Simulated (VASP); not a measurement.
# MgTl (Pm-3m) in VASP: notebook, part 2 of 2

VASP 6.6.1. The steps go on from the part before.

## 3. Single point, r2SCAN (25.47 Å³/atom)

This run uses another cell than the first one, of 25.47 Å³/atom.

Contents of POSCAR:

```
MgTl
1.0
    3.7067585134      0.0000000000      0.0000000000
    0.0000000000      3.7067585134      0.0000000000
    0.0000000000      0.0000000000      3.7067585134
Mg Tl
1 1
Direct
    0.0000000000      0.0000000000      0.0000000000
    0.5000000000      0.5000000000      0.5000000000
```

Contents of INCAR.step1:

```
PREC = Accurate
ENCUT = 520
ISMEAR = 0
SIGMA = 0.1
LREAL = False
LASPH = True
NELM = 80
NBANDS = 14
GGA = PE
ALGO = Normal
EDIFF = 1E-4
LWAVE = True
LCHARG = False
```

Contents of INCAR.step2:

```
PREC = Accurate
ENCUT = 520
EDIFF = 1E-6
ISMEAR = 0
SIGMA = 0.1
LREAL = False
LASPH = True
NELM = 80
ALGO = Normal
ISIF = 2
LWAVE = False
LCHARG = False
METAGGA = R2SCAN
LMIXTAU = True
NBANDS = 14
ISTART = 1
```

Contents of KPOINTS:

```
regular mesh
0
Gamma
  12 12 12
```

Potentials or basis: VASP PAW PBE potentials, release 64 (Mg, Tl_d).

Run with:

```bash
$ cat potpaw_PBE.64/Mg/POTCAR potpaw_PBE.64/Tl_d/POTCAR > POTCAR
$ cp INCAR.step1 INCAR
$ mpirun -np 1 vasp_std > vasp.out
$ cp INCAR.step2 INCAR
$ mpirun -np 1 vasp_std > vasp.out
```

OUTCAR:

```text
PREC = Accurate
   ENCUT = 520
   EDIFF = 1E-6
   ISMEAR = 0
   LREAL = False
   LASPH = True
   NELM = 80
   ISIF = 2
   METAGGA = R2SCAN
   ISTART = 1

 ion  position               nearest neighbor table
   1  0.000  0.000  0.000-   2 3.21   2 3.21   2 3.21   2 3.21   2 3.21   2 3.21   2 3.21   2 3.21

   2  0.500  0.500  0.500-   1 3.21   1 3.21   1 3.21   1 3.21   1 3.21   1 3.21   1 3.21   1 3.21

  LATTYP: Found a simple cubic cell.
 ALAT       =     3.7067585134

  Lattice vectors:

 A1 = (   3.7067585134,   0.0000000000,   0.0000000000)
 A2 = (   0.0000000000,   3.7067585134,   0.0000000000)
 A3 = (   0.0000000000,   0.0000000000,   3.7067585134)

Analysis of symmetry for initial positions (statically):
=====================================================================
 Subroutine PRICEL returns:
 Original cell was already a primitive cell.

 Routine SETGRP: Setting up the symmetry group for a
 simple cubic supercell.

 Subroutine GETGRP returns: Found 48 space group operations
 (whereof 48 operations were pure point group operations)
 out of a pool of 48 trial point group operations.

[... 177 lines left out ...]
      6      -4.7304      2.00000
      7       7.5361      0.00000
      8       7.5361      0.00000
      9       7.5361      0.00000
     10       8.5185      0.00000
     11      10.4712      0.00000
     12      10.4712      0.00000
     13      18.9293      0.00000
     14      18.9293      0.00000
[... 377 lines left out ...]
      1      -7.0910      2.00000
      2      -7.0144      2.00000
      3      -6.9226      2.00000
      4      -6.8987      2.00000
      5      -6.7378      2.00000
      6      -1.6952      2.00000
      7       1.9796      2.00000
      8       3.6633      2.00000
      9       6.7827      0.00000
     10      10.9493      0.00000
     11      12.7267      0.00000
     12      13.4893      0.00000
     13      14.1872      0.00000
     14      16.0648      0.00000

 [... further k-points ...]

------------------------ aborting loop because EDIFF is reached ----------------------------------------

  FORCE on cell =-STRESS in cart. coord.  units (eV):
  Direction    XX          YY          ZZ          XY          YZ          ZX
  --------------------------------------------------------------------------------------
  -------------------------------------------------------------------------------------
  Total       -0.6782914     -0.6782914     -0.6782914     -0.0000000      0.0000000      0.0000000
  in kB      -21.3375249    -21.3375249    -21.3375249     -0.0000000      0.0000000      0.0000000
  external PRESSURE =     -21.3375249 kB  Pullay stress =       0.0000000 kB

 VOLUME and BASIS-vectors are now :
 -----------------------------------------------------------------------------
  energy-cutoff  :      520.00
  volume of cell :       50.93
      direct lattice vectors                 reciprocal lattice vectors
     3.706758513  0.000000000  0.000000000     0.269777488  0.000000000  0.000000000
     0.000000000  3.706758513  0.000000000     0.000000000  0.269777488  0.000000000
     0.000000000  0.000000000  3.706758513     0.000000000  0.000000000  0.269777488

 POSITION                                       TOTAL-FORCE (eV/Angst)
 -----------------------------------------------------------------------------------
      0.00000      0.00000      0.00000         0.000000      0.000000      0.000000
      1.85338      1.85338      1.85338         0.000000      0.000000      0.000000
 -----------------------------------------------------------------------------------
    total drift:                                0.000000      0.000000      0.000000

  FREE ENERGIE OF THE ION-ELECTRON SYSTEM (eV)
  ---------------------------------------------------
  free  energy   TOTEN  =       -57.3691269365 eV

  energy  without entropy=      -57.3658677598  energy(sigma->0) =      -57.36749735
```

OUTCAR.step1:

```text
PREC = Accurate
   ENCUT = 520
   ISMEAR = 0
   LREAL = False
   LASPH = True
[... 631 lines left out ...]
      0.00000      0.00000      0.00000         0.000000      0.000000      0.000000
      1.85338      1.85338      1.85338         0.000000      0.000000      0.000000
 -----------------------------------------------------------------------------------
    total drift:                                0.000000      0.000000      0.000000

  FREE ENERGIE OF THE ION-ELECTRON SYSTEM (eV)
  ---------------------------------------------------
  free  energy   TOTEN  =        -3.8109219948 eV

  energy  without entropy=       -3.8076723047  energy(sigma->0) =       -3.80929715
```

OSZICAR.step1:

```text
N       E                     dE             d eps       ncg     rms          rms(c)
DAV:   1     0.539639127161E+02    0.53964E+02   -0.71246E+03  2480   0.893E+02
DAV:   2    -0.290715436541E+01   -0.56871E+02   -0.54761E+02  2826   0.190E+02
DAV:   3    -0.388572905975E+01   -0.97857E+00   -0.97662E+00  2910   0.216E+01
DAV:   4    -0.389127376115E+01   -0.55447E-02   -0.55444E-02  2946   0.182E+00
DAV:   5    -0.389135272234E+01   -0.78961E-04   -0.78961E-04  2994   0.210E-01    0.226E+00
DAV:   6    -0.383599179784E+01    0.55361E-01   -0.44674E-02  2790   0.178E+00    0.155E+00
DAV:   7    -0.381171529993E+01    0.24276E-01   -0.31477E-02  2724   0.146E+00    0.547E-01
DAV:   8    -0.381096328092E+01    0.75202E-03   -0.27683E-03  3060   0.345E-01    0.583E-02
DAV:   9    -0.381092199484E+01    0.41286E-04   -0.17439E-04  2676   0.893E-02
   1 F= -.38109220E+01 E0= -.38092971E+01  d E =-.324969E-02
```

Wall time 79 s (1 thread of Intel Xeon Platinum 8559C (Emerald Rapids), shared host); peak memory 0.21 GiB.

What came out:

| Quantity | Value |
| --- | --- |
| Free energy | -57.3691 eV |
| Pressure | -2.1 GPa |
| Band gap on the k mesh | zero (an odd number of electrons rules out a gap without spin polarisation) |

Levels at points of the mesh, in eV from the Fermi level:
```csv
k point,band 3,band 4,band 5,band 6,band 7,band 8,band 9,band 10,band 11,band 12
"(0.00, 0.00, 0.00)",-11.86,-11.86,-11.86,-9.77,2.50,2.50,2.50,3.48,5.43,5.43
"(0.50, 0.00, 0.00)",-11.98,-11.93,-11.85,-7.57,-4.91,4.74,4.74,5.97,6.35,7.33
"(0.50, 0.50, 0.00)",-11.96,-11.96,-11.69,-5.67,-2.60,-2.60,-0.18,7.21,8.58,9.08
"(0.50, 0.50, 0.50)",-12.14,-11.68,-11.68,-3.90,-0.20,-0.20,-0.20,2.08,2.08,2.08
```

Caveat: the PAW data sets were made with another functional, which shifts forces and pressure a little; spin-orbit coupling is left out, which moves the levels of the heavy elements.

## 4. Single point, r2SCAN (26.43 Å³/atom)

This run uses another cell than the first one, of 26.43 Å³/atom.

Contents of POSCAR:

```
MgTl
1.0
    3.7528099118      0.0000000000      0.0000000000
    0.0000000000      3.7528099118      0.0000000000
    0.0000000000      0.0000000000      3.7528099118
Mg Tl
1 1
Direct
    0.0000000000      0.0000000000      0.0000000000
    0.5000000000      0.5000000000      0.5000000000
```

Contents of INCAR.step1:

```
ALGO = Normal ; EDIFF = 1E-4
ENCUT = 520 ; GGA = PE
ISMEAR = 0 ; LASPH = True
LCHARG = False ; LREAL = False
LWAVE = True ; NBANDS = 14
NELM = 60 ; PREC = Accurate
SIGMA = 0.1
```

Contents of INCAR.step2:

```
ALGO = Normal ; EDIFF = 1E-7
ENCUT = 520 ; ISIF = 2
ISMEAR = 0 ; ISTART = 1
LASPH = True ; LCHARG = False
LMIXTAU = True ; LREAL = False
LWAVE = False ; METAGGA = R2SCAN
NBANDS = 14 ; NELM = 60
PREC = Accurate ; SIGMA = 0.1
```

Contents of KPOINTS:

```
k-points
0
Gamma
  12 12 12
```

Run with:

```bash
$ cat potpaw_PBE.64/Mg/POTCAR potpaw_PBE.64/Tl_d/POTCAR > POTCAR
$ cp INCAR.step1 INCAR
$ mpirun -np 1 vasp_std > vasp.out
$ cp INCAR.step2 INCAR
$ mpirun -np 1 vasp_std > vasp.out
```

It took 86 s on 1 thread of Intel Xeon Platinum 8559C (Emerald Rapids), shared host; peak memory 0.21 GiB.

It converged, with:

```
Free energy            : -57.3380 eV
Pressure               : -3.1 GPa
Band gap on the k mesh : zero (an odd number of electrons rules out a gap without spin polarisation)
```

Levels at points of the mesh, in eV from the Fermi level:
| k point | band 4 | band 5 | band 6 | band 7 | band 8 | band 9 | band 10 | band 11 |
| --- | --- | --- | --- | --- | --- | --- | --- | --- |
| (0.00, 0.00, 0.00) | -11.82 | -11.82 | -9.54 | 2.46 | 2.46 | 2.46 | 3.17 | 5.38 |
| (0.50, 0.00, 0.00) | -11.88 | -11.81 | -7.45 | -4.76 | 4.64 | 4.64 | 5.70 | 6.34 |
| (0.50, 0.50, 0.00) | -11.92 | -11.66 | -5.65 | -2.47 | -2.47 | -0.24 | 6.97 | 8.37 |
| (0.50, 0.50, 0.50) | -11.66 | -11.66 | -3.99 | -0.12 | -0.12 | -0.12 | 2.03 | 2.03 |

Caveat: the cell stands under tension; the PAW data sets were made with another functional, which shifts forces and pressure a little; spin-orbit coupling is left out, which moves the levels of the heavy elements.

## 5. Relaxation of cell and atoms, r2SCAN

This run uses another cell than the first one, of 23.88 Å³/atom.

Contents of POSCAR:

```
MgTl
1.0
    3.6280000000      0.0000000000      0.0000000000
    0.0000000000      3.6280000000      0.0000000000
    0.0000000000      0.0000000000      3.6280000000
Mg Tl
1 1
Direct
    0.0000000000      0.0000000000      0.0000000000
    0.5000000000      0.5000000000      0.5000000000
```

Contents of INCAR.step1:

```
SYSTEM = MgTl
PREC = Accurate ; ENCUT = 600
ISMEAR = 0 ; SIGMA = 0.1
LREAL = .False. ; LASPH = .True.
NELM = 100 ; GGA = PE
ALGO = Normal ; EDIFF = 1E-4
LWAVE = .True. ; LCHARG = .False.
```

Contents of INCAR.step2:

```
SYSTEM = MgTl
PREC = Accurate ; ENCUT = 600
EDIFF = 1E-7 ; ISMEAR = 0
SIGMA = 0.1 ; LREAL = .False.
LASPH = .True. ; NELM = 100
ALGO = Normal ; ISIF = 3
LWAVE = .False. ; LCHARG = .False.
METAGGA = R2SCAN ; LMIXTAU = .True.
IBRION = 2 ; NSW = 100
EDIFFG = -0.005 ; ISTART = 1
```

Contents of KPOINTS:

```
Automatic mesh
0
Gamma
  12 12 12
  0 0 0
```

Potentials or basis: VASP PAW PBE potentials, release 64 (Mg, Tl_d).

Run with:

```bash
$ cat potpaw_PBE.64/Mg/POTCAR potpaw_PBE.64/Tl_d/POTCAR > POTCAR
$ cp INCAR.step1 INCAR
$ mpirun -np 1 vasp_std > vasp.out
$ cp INCAR.step2 INCAR
$ mpirun -np 1 vasp_std > vasp.out
```

OUTCAR:

```text
SYSTEM = MgTl
   PREC = Accurate
   ENCUT = 600
   EDIFF = 1E-7
   ISMEAR = 0
   LREAL = .False.
   LASPH = .True.
   NELM = 100
   ISIF = 3
   METAGGA = R2SCAN
   IBRION = 2
   NSW = 100
   EDIFFG = -0.005
   ISTART = 1

 ion  position               nearest neighbor table
   1  0.000  0.000  0.000-   2 3.14   2 3.14   2 3.14   2 3.14   2 3.14   2 3.14   2 3.14   2 3.14

   2  0.500  0.500  0.500-   1 3.14   1 3.14   1 3.14   1 3.14   1 3.14   1 3.14   1 3.14   1 3.14

  LATTYP: Found a simple cubic cell.
 ALAT       =     3.6280000000

  Lattice vectors:

 A1 = (   3.6280000000,   0.0000000000,   0.0000000000)
 A2 = (   0.0000000000,   3.6280000000,   0.0000000000)
 A3 = (   0.0000000000,   0.0000000000,   3.6280000000)

Analysis of symmetry for initial positions (statically):
=====================================================================
 Subroutine PRICEL returns:
 Original cell was already a primitive cell.

 Routine SETGRP: Setting up the symmetry group for a
 simple cubic supercell.

 Subroutine GETGRP returns: Found 48 space group operations
[... 225 lines left out ...]
      4      -6.3460      2.00000
      5      -6.3460      2.00000
      6      -4.5846      2.00000
      7       8.1601      0.00000
      8       8.1601      0.00000
      9       8.1601      0.00000
     10       9.6214      0.00000
     11      11.1214      0.00000
[... 309 lines left out ...]
 k-point    24 :       0.4167    0.3333    0.0000
  band No.  band energies     occupation
      1      -6.6675      2.00000
      2      -6.5801      2.00000
      3      -6.4639      2.00000
      4      -6.4355      2.00000
      5      -6.2494      2.00000
      6      -1.3259      2.00000
      7       2.3699      2.00000
      8       4.1359      2.00000
      9       7.4486      0.00000
     10      11.7770      0.00000
     11      13.5689      0.00000

 [... further k-points ...]

------------------------ aborting loop because EDIFF is reached ----------------------------------------

  FORCE on cell =-STRESS in cart. coord.  units (eV):
  Direction    XX          YY          ZZ          XY          YZ          ZX
  --------------------------------------------------------------------------------------
  -------------------------------------------------------------------------------------
  Total        0.0034164      0.0034164      0.0034164     -0.0000000     -0.0000000      0.0000000
  in kB        0.1143805      0.1143805      0.1143805     -0.0000000     -0.0000000      0.0000000
  external PRESSURE =       0.1143805 kB  Pullay stress =       0.0000000 kB

 VOLUME and BASIS-vectors are now :
 -----------------------------------------------------------------------------
  energy-cutoff  :      600.00
  volume of cell :       47.85
      direct lattice vectors                 reciprocal lattice vectors
     3.630565914  0.000000000  0.000000000     0.275439153  0.000000000 -0.000000000
    -0.000000000  3.630565914 -0.000000000     0.000000000  0.275439153  0.000000000
     0.000000000  0.000000000  3.630565914    -0.000000000  0.000000000  0.275439153

 POSITION                                       TOTAL-FORCE (eV/Angst)
 -----------------------------------------------------------------------------------
      0.00000      0.00000      0.00000         0.000000      0.000000      0.000000
      1.81528      1.81528      1.81528        -0.000000      0.000000      0.000000
 -----------------------------------------------------------------------------------
    total drift:                                0.000000      0.000000      0.000000

  FREE ENERGIE OF THE ION-ELECTRON SYSTEM (eV)
  ---------------------------------------------------
  free  energy   TOTEN  =       -57.3900249989 eV

  energy  without entropy=      -57.3867248028  energy(sigma->0) =      -57.38837490

 reached required accuracy - stopping structural energy minimisation
```

It took 2.6 min on 1 thread of Intel Xeon Platinum 8559C (Emerald Rapids), shared host; peak memory 0.22 GiB.

What came out:

* Free energy: -57.3900 eV
* Relaxed volume: 23.93 Å³/atom
* Relaxed cell: a = 3.631 Å, b = 3.631 Å, c = 3.631 Å, α = 90.00°, β = 90.00°, γ = 90.00°
* Space group after relaxing (to 0.1 Å): Pm-3m (No. 221)
* Energy gained by relaxing: 0.0 meV/atom
* Ionic steps: 2
* Pressure after relaxing: 0.0 GPa
* Band gap on the k mesh: zero (an odd number of electrons rules out a gap without spin polarisation)

Final structure:
```
CELL_PARAMETERS angstrom
3.63057 0.00000 0.00000
0.00000 3.63057 0.00000
0.00000 0.00000 3.63057
ATOMIC_POSITIONS crystal
Mg 0.00000 0.00000 0.00000
Tl 0.50000 0.50000 0.50000
```

Levels at points of the mesh, in eV from the Fermi level:
```tsv
k point	band 4	band 5	band 6	band 7	band 8	band 9	band 10	band 11
(0.00, 0.00, 0.00)	-11.95	-11.95	-10.19	2.55	2.55	2.55	4.01	5.51
(0.50, 0.00, 0.00)	-12.06	-11.94	-7.81	-5.20	4.89	4.89	6.35	6.42
(0.50, 0.50, 0.00)	-12.08	-11.75	-5.73	-2.83	-2.83	-0.09	7.61	8.91
(0.50, 0.50, 0.50)	-11.74	-11.74	-3.76	-0.35	-0.35	-0.35	2.15	2.15
```

Caveat: the PAW data sets were made with another functional, which shifts forces and pressure a little; spin-orbit coupling is left out, which moves the levels of the heavy elements.

## 6. Summary

| task | cell | cutoff (eV) | gap on the mesh (eV) | pressure (GPa) |
| --- | --- | --- | --- | --- |
| single point | a = 3.671 Å, 2 atoms | 520 | none | -1.2 |
| single point | a = 3.707 Å, 2 atoms | 520 | none | -2.1 |
| single point | a = 3.753 Å, 2 atoms | 520 | none | -3.1 |
| relaxation of cell and atoms | relaxed from a = 3.628 Å, 2 atoms | 600 | none | 0.0 |

Alike in all rows: level r2SCAN; potentials or basis VASP PAW PBE potentials, release 64 (Mg, Tl_d); no spin polarisation; k mesh 12 × 12 × 12; smearing gaussian 0.1 eV.

Caveats: the PAW data sets were made with another functional, which shifts forces and pressure a little; spin-orbit coupling is left out, which moves the levels of the heavy elements; the cell stands under tension (at least some runs).

Absolute energies hang on the potentials; compare differences alone.
